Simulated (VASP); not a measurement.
# HfF2 (P4_2/mnm) in VASP: a series of runs, part 2 of 2

VASP 6.6.1. The steps go on from the part before.

### Step 3. Relaxation of cell and atoms, PBE

This run uses another cell than the first one, of 15.09 Å³/atom.

The input, INCAR:

```
  PREC = Accurate
  ENCUT = 600
  EDIFF = 1E-7
  ISMEAR = 0
  SIGMA = 0.1
  LREAL = F
  LASPH = T
  NELM = 100
  ALGO = Normal
  ISIF = 3
  LWAVE = F
  LCHARG = F
  GGA = PE
  IBRION = 2
  NSW = 80
  EDIFFG = -0.01
```

The input, KPOINTS:

```
regular mesh
0
Gamma
  6 6 14
```

The input, POSCAR:

```
HfF2
1.0
    5.7409048955      0.0000000000      0.0000000000
    0.0000000000      5.7409048955      0.0000000000
    0.0000000000      0.0000000000      2.7476686810
Hf F
2 4
Direct
    0.5000000000      0.5000000000      0.5000000000
    0.0000000000      0.0000000000      0.0000000000
    0.7257013086      0.7257013086      0.0000000000
    0.7742986914      0.2257013086      0.5000000000
    0.2742986914      0.2742986914      0.0000000000
    0.2257013086      0.7742986914      0.5000000000
```

Potentials or basis: VASP PAW PBE potentials, release 64 (Hf_pv, F).

Started as:

```
$ cat potpaw_PBE.64/Hf_pv/POTCAR potpaw_PBE.64/F/POTCAR > POTCAR
$ mpirun -np 1 vasp_std > vasp.out
```

OUTCAR:

```text
PREC = Accurate
   ENCUT = 600
   EDIFF = 1E-7
   ISMEAR = 0
   LREAL = F
   LASPH = T
   NELM = 100
   ISIF = 3
   GGA = PE
   IBRION = 2
   NSW = 80
   EDIFFG = -0.01

 ion  position               nearest neighbor table
   1  0.500  0.500  0.500-   4 2.23   6 2.23   5 2.29   3 2.29   3 2.29   5 2.29
   2  0.000  0.000  0.000-   3 2.23   5 2.23   4 2.29   6 2.29   4 2.29   6 2.29
   3  0.726  0.726  0.000-   2 2.23   1 2.29   1 2.29
   4  0.774  0.226  0.500-   1 2.23   2 2.29   2 2.29
   5  0.274  0.274  0.000-   2 2.23   1 2.29   1 2.29
   6  0.226  0.774  0.500-   1 2.23   2 2.29   2 2.29

  LATTYP: Found a simple tetragonal cell.
 ALAT       =     5.7409048955
 C/A-ratio  =     0.4786124716

  Lattice vectors:

 A1 = (   5.7409048955,   0.0000000000,   0.0000000000)
 A2 = (   0.0000000000,   5.7409048955,   0.0000000000)
 A3 = (   0.0000000000,   0.0000000000,   2.7476686810)

Analysis of symmetry for initial positions (statically):
=====================================================================
 Subroutine PRICEL returns:
 Original cell was already a primitive cell.

 Routine SETGRP: Setting up the symmetry group for a
 simple tetragonal supercell.

 Subroutine GETGRP returns: Found 16 space group operations
 (whereof  8 operations were pure point group operations)
 out of a pool of 16 trial point group operations.

The static configuration has the point symmetry D_2h.
 The point group associated with its full space group is D_4h.

Analysis of symmetry for dynamics (positions and initial velocities):
=====================================================================
 Subroutine PRICEL returns:
 Original cell was already a primitive cell.

 Routine SETGRP: Setting up the symmetry group for a
 simple tetragonal supercell.

 Subroutine GETGRP returns: Found 16 space group operations
 (whereof  8 operations were pure point group operations)
 out of a pool of 16 trial point group operations.

The dynamic configuration has the point symmetry D_2h.
 The point group associated with its full space group is D_4h.

 Subroutine INISYM returns: Found 16 space group operations
 (whereof  8 operations are pure point group operations),
 and found     1 'primitive' translations

----------------------------------------------------------------------------------------

                                     Primitive cell

  volume of cell :      90.5576

  direct lattice vectors                    reciprocal lattice vectors
     5.740904895  0.000000000  0.000000000     0.174188568  0.000000000  0.000000000
     0.000000000  5.740904895  0.000000000     0.000000000  0.174188568  0.000000000
     0.000000000  0.000000000  2.747668681     0.000000000  0.000000000  0.363944899

  length of vectors
     5.740904895  5.740904895  2.747668681     0.174188568  0.174188568  0.363944899

  position of ions in fractional coordinates (direct lattice)
     0.500000000  0.500000000  0.500000000
     0.000000000  0.000000000  0.000000000
     0.725701309  0.725701309  0.000000000
     0.774298691  0.225701309  0.500000000
     0.274298691  0.274298691  0.000000000
     0.225701309  0.774298691  0.500000000

  ion indices of the primitive-cell ions
   primitive index   ion index
                 1           1
                 2           2
                 3           3
                 4           4
                 5           5
                 6           6
[... 33 lines left out ...]
  0.166667  0.166667  0.000000      4.000000
  0.333333  0.166667  0.000000      8.000000
[... 16 lines left out ...]
  0.333333  0.000000  0.142857      8.000000
  0.500000  0.000000  0.142857      4.000000
 [... further k-points ...]
   k-points           NKPTS =     80   k-points in BZ     NKDIM =     80   number of bands    NBANDS=     28
   number of dos      NEDOS =    301   number of ions     NIONS =      6
   total plane-waves  NPLWV =  55296
   dimension x,y,z NGX =    48 NGY =   48 NGZ =   24
   dimension x,y,z NGXF=    96 NGYF=   96 NGZF=   48
   ions per type =               2   4
   NGX,Y,Z   is equivalent  to a cutoff of  13.90, 13.90, 14.52 a.u.
   NGXF,Y,Z  is equivalent  to a cutoff of  27.80, 27.80, 29.04 a.u.
 SYSTEM =  unknown system
   PREC   = accura    normal or accurate (medium, high low for compatibility)
   ISTART =      0    job   : 0-new  1-cont  2-samecut
   ICHARG =      2    charge: 1-file 2-atom 10-const
   ISPIN  =      1    spin polarized calculation?
   LNONCOLLINEAR =      F non collinear calculations
   LSORBIT =      F    spin-orbit coupling
   LASPH  =      T    aspherical Exc in radial PAW
   ENCUT  =  600.0 eV  44.10 Ry    6.64 a.u.  11.47 11.47  5.49*2*pi/ulx,y,z
   NELM   =    100;   NELMIN=  2; NELMDL= -5     # of ELM steps
   EDIFF  = 0.1E-06   stopping-criterion for ELM
   LREAL  =      F    real-space projection
   EDIFFG = -.1E-01   stopping-criterion for IOM
   NSW    =     80    number of steps for IOM
   IBRION =      2    ionic relax: 0-MD 1-quasi-New 2-CG
   NFREE  =      1    steps in history (QN), initial steepest desc. (CG)
   ISIF   =      3    stress and relaxation
   ISYM   =      2    0-nonsym 1-usesym 2-fastsym
   POTIM  = 0.5000    time-step for ionic-motion
   TEBEG  =    0.0;   TEEND  =   0.0 temperature during run
   PSTRESS=    0.0 pullay stress
   NELECT =      48.0000    total number of electrons
   NUPDOWN=      -1.0000    fix difference up-down
   EMIN   =  10.00;   EMAX   =-10.00  energy-range for DOS
   EFERMI =   0.00;   METHOD = LEGACY
   ISMEAR =     0;   SIGMA  =   0.10  broadening in eV -4-tet -1-fermi 0-gaus
   EFERMI_NEDOS =   21; number of points for ismear=-14 and -15
   IALGO  =     38    algorithm
   IMIX   =      4    mixing-type and parameters
     AMIX     =   0.40;   BMIX     =  1.00
     AMIX_MAG =   1.60;   BMIX_MAG =  1.00
  volume/ion in A,a.u.               =      15.09       101.85
  Fermi-wavevector in a.u.,A,eV,Ry     =   1.324891  2.503681 23.882806  1.755337
  Thomas-Fermi vector in A             =   2.454392
   LORBIT       =      0    0 simple, 1 ext, 2 COOP (PROOUT), +10 PAW based schemes
   GGA     = PE    functional components
   LHFCALC =     F    Hartree Fock is set to
   AEXX    =    0.0000 exact exchange contribution
   IVDW    =     0    specifies the selected vdW correction
   LEPSILON=     F    determine dielectric tensor
   LRPA    =     F    only Hartree local field effects (RPA)
 conjugate gradient relaxation of ions
 non-spin polarized calculation
 Gauss-broadening in eV      SIGMA  =   0.10
  energy-cutoff  :      600.00
  volume of cell :       90.56
 maximum number of plane-waves:      3059
 NGX is ok and might be reduce to    48
   NGX = 23   NGY = 23   NGZ = 11

--------------------------------------- Ionic step        1  -------------------------------------------

 number of electron      47.9999996 magnetization

 Free energy of the ion-electron system (eV)
  ---------------------------------------------------
  ext. energy  EPLUGINS =         0.00000000
  ---------------------------------------------------
  free energy    TOTEN  =       -42.01701652 eV

  energy without entropy =      -42.00547422  energy(sigma->0) =      -42.01124537

------------------------ aborting loop because EDIFF is reached ----------------------------------------

  FORCE on cell =-STRESS in cart. coord.  units (eV):
  Direction    XX          YY          ZZ          XY          YZ          ZX
  --------------------------------------------------------------------------------------
  -------------------------------------------------------------------------------------
  Total       -1.2679000     -1.2679000      0.1395274      0.0000000      0.0000000      0.0000000
  in kB      -22.4321301    -22.4321301      2.4685676      0.0000000      0.0000000      0.0000000
  external PRESSURE =     -14.1318975 kB  Pullay stress =       0.0000000 kB
[... 187 lines left out ...]
--------------------------------------- Ionic step        6  -------------------------------------------

 number of electron      47.9999987 magnetization

 Free energy of the ion-electron system (eV)
  ---------------------------------------------------
  ext. energy  EPLUGINS =         0.00000000
  ---------------------------------------------------
  free energy    TOTEN  =       -42.02883391 eV

  energy without entropy =      -42.01665143  energy(sigma->0) =      -42.02274267

 E-fermi :   5.3641     XC(G=0):  -9.8281

 val. band max:        5.3599357667   @ k =   0.1667   0.1667   0.2857
 cond. band min:       5.3719228415   @ k =   0.3333   0.3333   0.2857
 fundamental gap:      0.0119870749
 Fermi energy:         5.3641442599

 k-point     1 :       0.0000    0.0000    0.0000
  band No.  band energies     occupation
      1     -27.9287      2.00000
      2     -27.9287      2.00000
      3     -27.5054      2.00000
      4     -27.5054      2.00000
      5     -26.1326      2.00000
      6     -26.1231      2.00000
[... 733 lines left out ...]
     27       6.4634      0.00000
     28       6.4634      0.00000

 [... further k-points ...]
[... 5 lines left out ...]
  --------------------------------------------------------------------------------------
  -------------------------------------------------------------------------------------
  Total        0.0017019      0.0017019     -0.0061135      0.0000000      0.0000000      0.0000000
  in kB        0.0305605      0.0305605     -0.1097748      0.0000000      0.0000000      0.0000000
  external PRESSURE =      -0.0162180 kB  Pullay stress =       0.0000000 kB
[... 21 lines left out ...]
  FREE ENERGIE OF THE ION-ELECTRON SYSTEM (eV)
  ---------------------------------------------------
  free  energy   TOTEN  =       -42.0288339086 eV

  energy  without entropy=      -42.0166514294  energy(sigma->0) =      -42.02274267

 reached required accuracy - stopping structural energy minimisation
```

OSZICAR:

```text
N       E                     dE             d eps       ncg     rms          rms(c)
DAV:   1     0.360321897364E+03    0.36032E+03   -0.29947E+04  4480   0.186E+03
DAV:   2    -0.241305101966E+02   -0.38445E+03   -0.37640E+03  5684   0.438E+02
[... 60 lines left out ...]
DAV:   1    -0.420289214487E+02   -0.10075E-03   -0.36953E-03  4488   0.466E-01    0.102E-01
DAV:   2    -0.420288472747E+02    0.74174E-04   -0.24809E-04  4996   0.106E-01    0.274E-02
DAV:   3    -0.420288363687E+02    0.10906E-04   -0.11246E-05  4840   0.245E-02    0.118E-02
DAV:   4    -0.420288334913E+02    0.28774E-05   -0.61818E-06  5356   0.163E-02    0.773E-03
DAV:   5    -0.420288336118E+02   -0.12055E-06   -0.31689E-07  4168   0.373E-03    0.589E-03
DAV:   6    -0.420288338862E+02   -0.27434E-06   -0.91681E-08  2680   0.230E-03    0.951E-04
DAV:   7    -0.420288339086E+02   -0.22379E-07   -0.24412E-08  2396   0.985E-04
   6 F= -.42028834E+02 E0= -.42022743E+02  d E =-.269023E-03
```

CONTCAR:

```text
HfF2
   1.00000000000000
     5.6906290593015143   -0.0000000000000000    0.0000000000000000
    -0.0000000000000000    5.6906290593015143    0.0000000000000000
     0.0000000000000000    0.0000000000000000    2.7553414163661460
  Hf              F
     2     4
Direct
     0.5000000000000000    0.5000000000000000    0.5000000000000000
     0.0000000000000000    0.0000000000000000    0.0000000000000000
     0.7253030618948708    0.7253030618948708    0.0000000000000000
     0.7746969381051292    0.2253030618948708    0.5000000000000000
     0.2746969381051292    0.2746969381051292    0.0000000000000000
     0.2253030618948708    0.7746969381051292    0.5000000000000000

  0.00000000E+00  0.00000000E+00  0.00000000E+00
  0.00000000E+00  0.00000000E+00  0.00000000E+00
  0.00000000E+00  0.00000000E+00  0.00000000E+00
  0.00000000E+00  0.00000000E+00  0.00000000E+00
  0.00000000E+00  0.00000000E+00  0.00000000E+00
  0.00000000E+00  0.00000000E+00  0.00000000E+00
```

It took 7.6 min on 1 thread of Intel Xeon 6975P-C (Granite Rapids), shared host; peak memory 0.37 GiB.

Results:

```yaml
Free_energy: -42.0288 eV
Relaxed_volume: 14.87 Å³/atom
Relaxed_cell: a = 5.691 Å, b = 5.691 Å, c = 2.755 Å, α = 90.00°, β = 90.00°, γ = 90.00°
Space_group_after_relaxing_to_0.1_Å: P4_2/mnm (No. 136)
Energy_gained_by_relaxing: 2.0 meV/atom
Ionic_steps: 6
Pressure_after_relaxing: 0.0 GPa
Largest_force_after_relaxing: 0.006 eV/Å
Band_gap_on_the_k_mesh: zero (bands 24 and 25 overlap by 0.68 eV)
```

Forces on the atoms (eV/Å):
```
Hf   0.000  0.000  0.000
Hf   0.000  0.000  0.000
F   -0.004 -0.004  0.000
F    0.004 -0.004  0.000
F    0.004  0.004  0.000
F   -0.004  0.004  0.000
```

Step by step:
```
step  energy change (eV)  largest force (eV/Å)  pressure (GPa)  volume (Å³)
   1              0.0000                0.0657           -1.41        90.56
   2             -0.0112                0.0027            0.38        88.82
   3             -0.0115                0.0107            0.24        89.04
   4             -0.0115                0.0119            0.20        89.07
   5             -0.0118                0.0041           -0.05        89.26
   6             -0.0118                0.0056            0.00        89.23
```

Final structure:
```
Hf F
1.0
     5.69063    0.00000    0.00000
     0.00000    5.69063    0.00000
     0.00000    0.00000    2.75534
Hf F
2 4
Cartesian
  2.8453 2.8453 1.3777
  0.0000 0.0000 0.0000
  4.1274 4.1274 0.0000
  4.4085 1.2821 1.3777
  1.5632 1.5632 0.0000
  1.2821 4.4085 1.3777
```

Levels at points of the mesh, in eV from the Fermi level:
| k point | band 21 | band 22 | band 23 | band 24 | band 25 | band 26 | band 27 | band 28 |
| --- | --- | --- | --- | --- | --- | --- | --- | --- |
| (0.00, 0.00, 0.00) | -7.88 | -7.74 | -3.13 | -2.69 | -0.67 | 0.06 | 1.22 | 1.78 |
| (0.50, 0.00, 0.00) | -7.87 | -7.87 | -2.65 | -2.65 | 0.72 | 0.72 | 0.79 | 0.79 |
| (0.50, 0.50, 0.00) | -7.83 | -7.83 | -2.81 | -2.81 | 0.79 | 0.79 | 1.20 | 1.20 |
| (0.00, 0.00, 0.50) | -8.28 | -8.28 | -1.05 | -1.05 | 0.94 | 0.94 | 2.17 | 2.17 |
| (0.50, 0.00, 0.50) | -8.23 | -8.23 | -1.25 | -1.25 | 0.91 | 0.91 | 1.49 | 1.49 |
| (0.50, 0.50, 0.50) | -8.18 | -8.18 | -1.08 | -1.08 | 0.95 | 0.95 | 1.94 | 1.94 |

Caveat: spin-orbit coupling is left out, which moves the levels of the heavy elements.
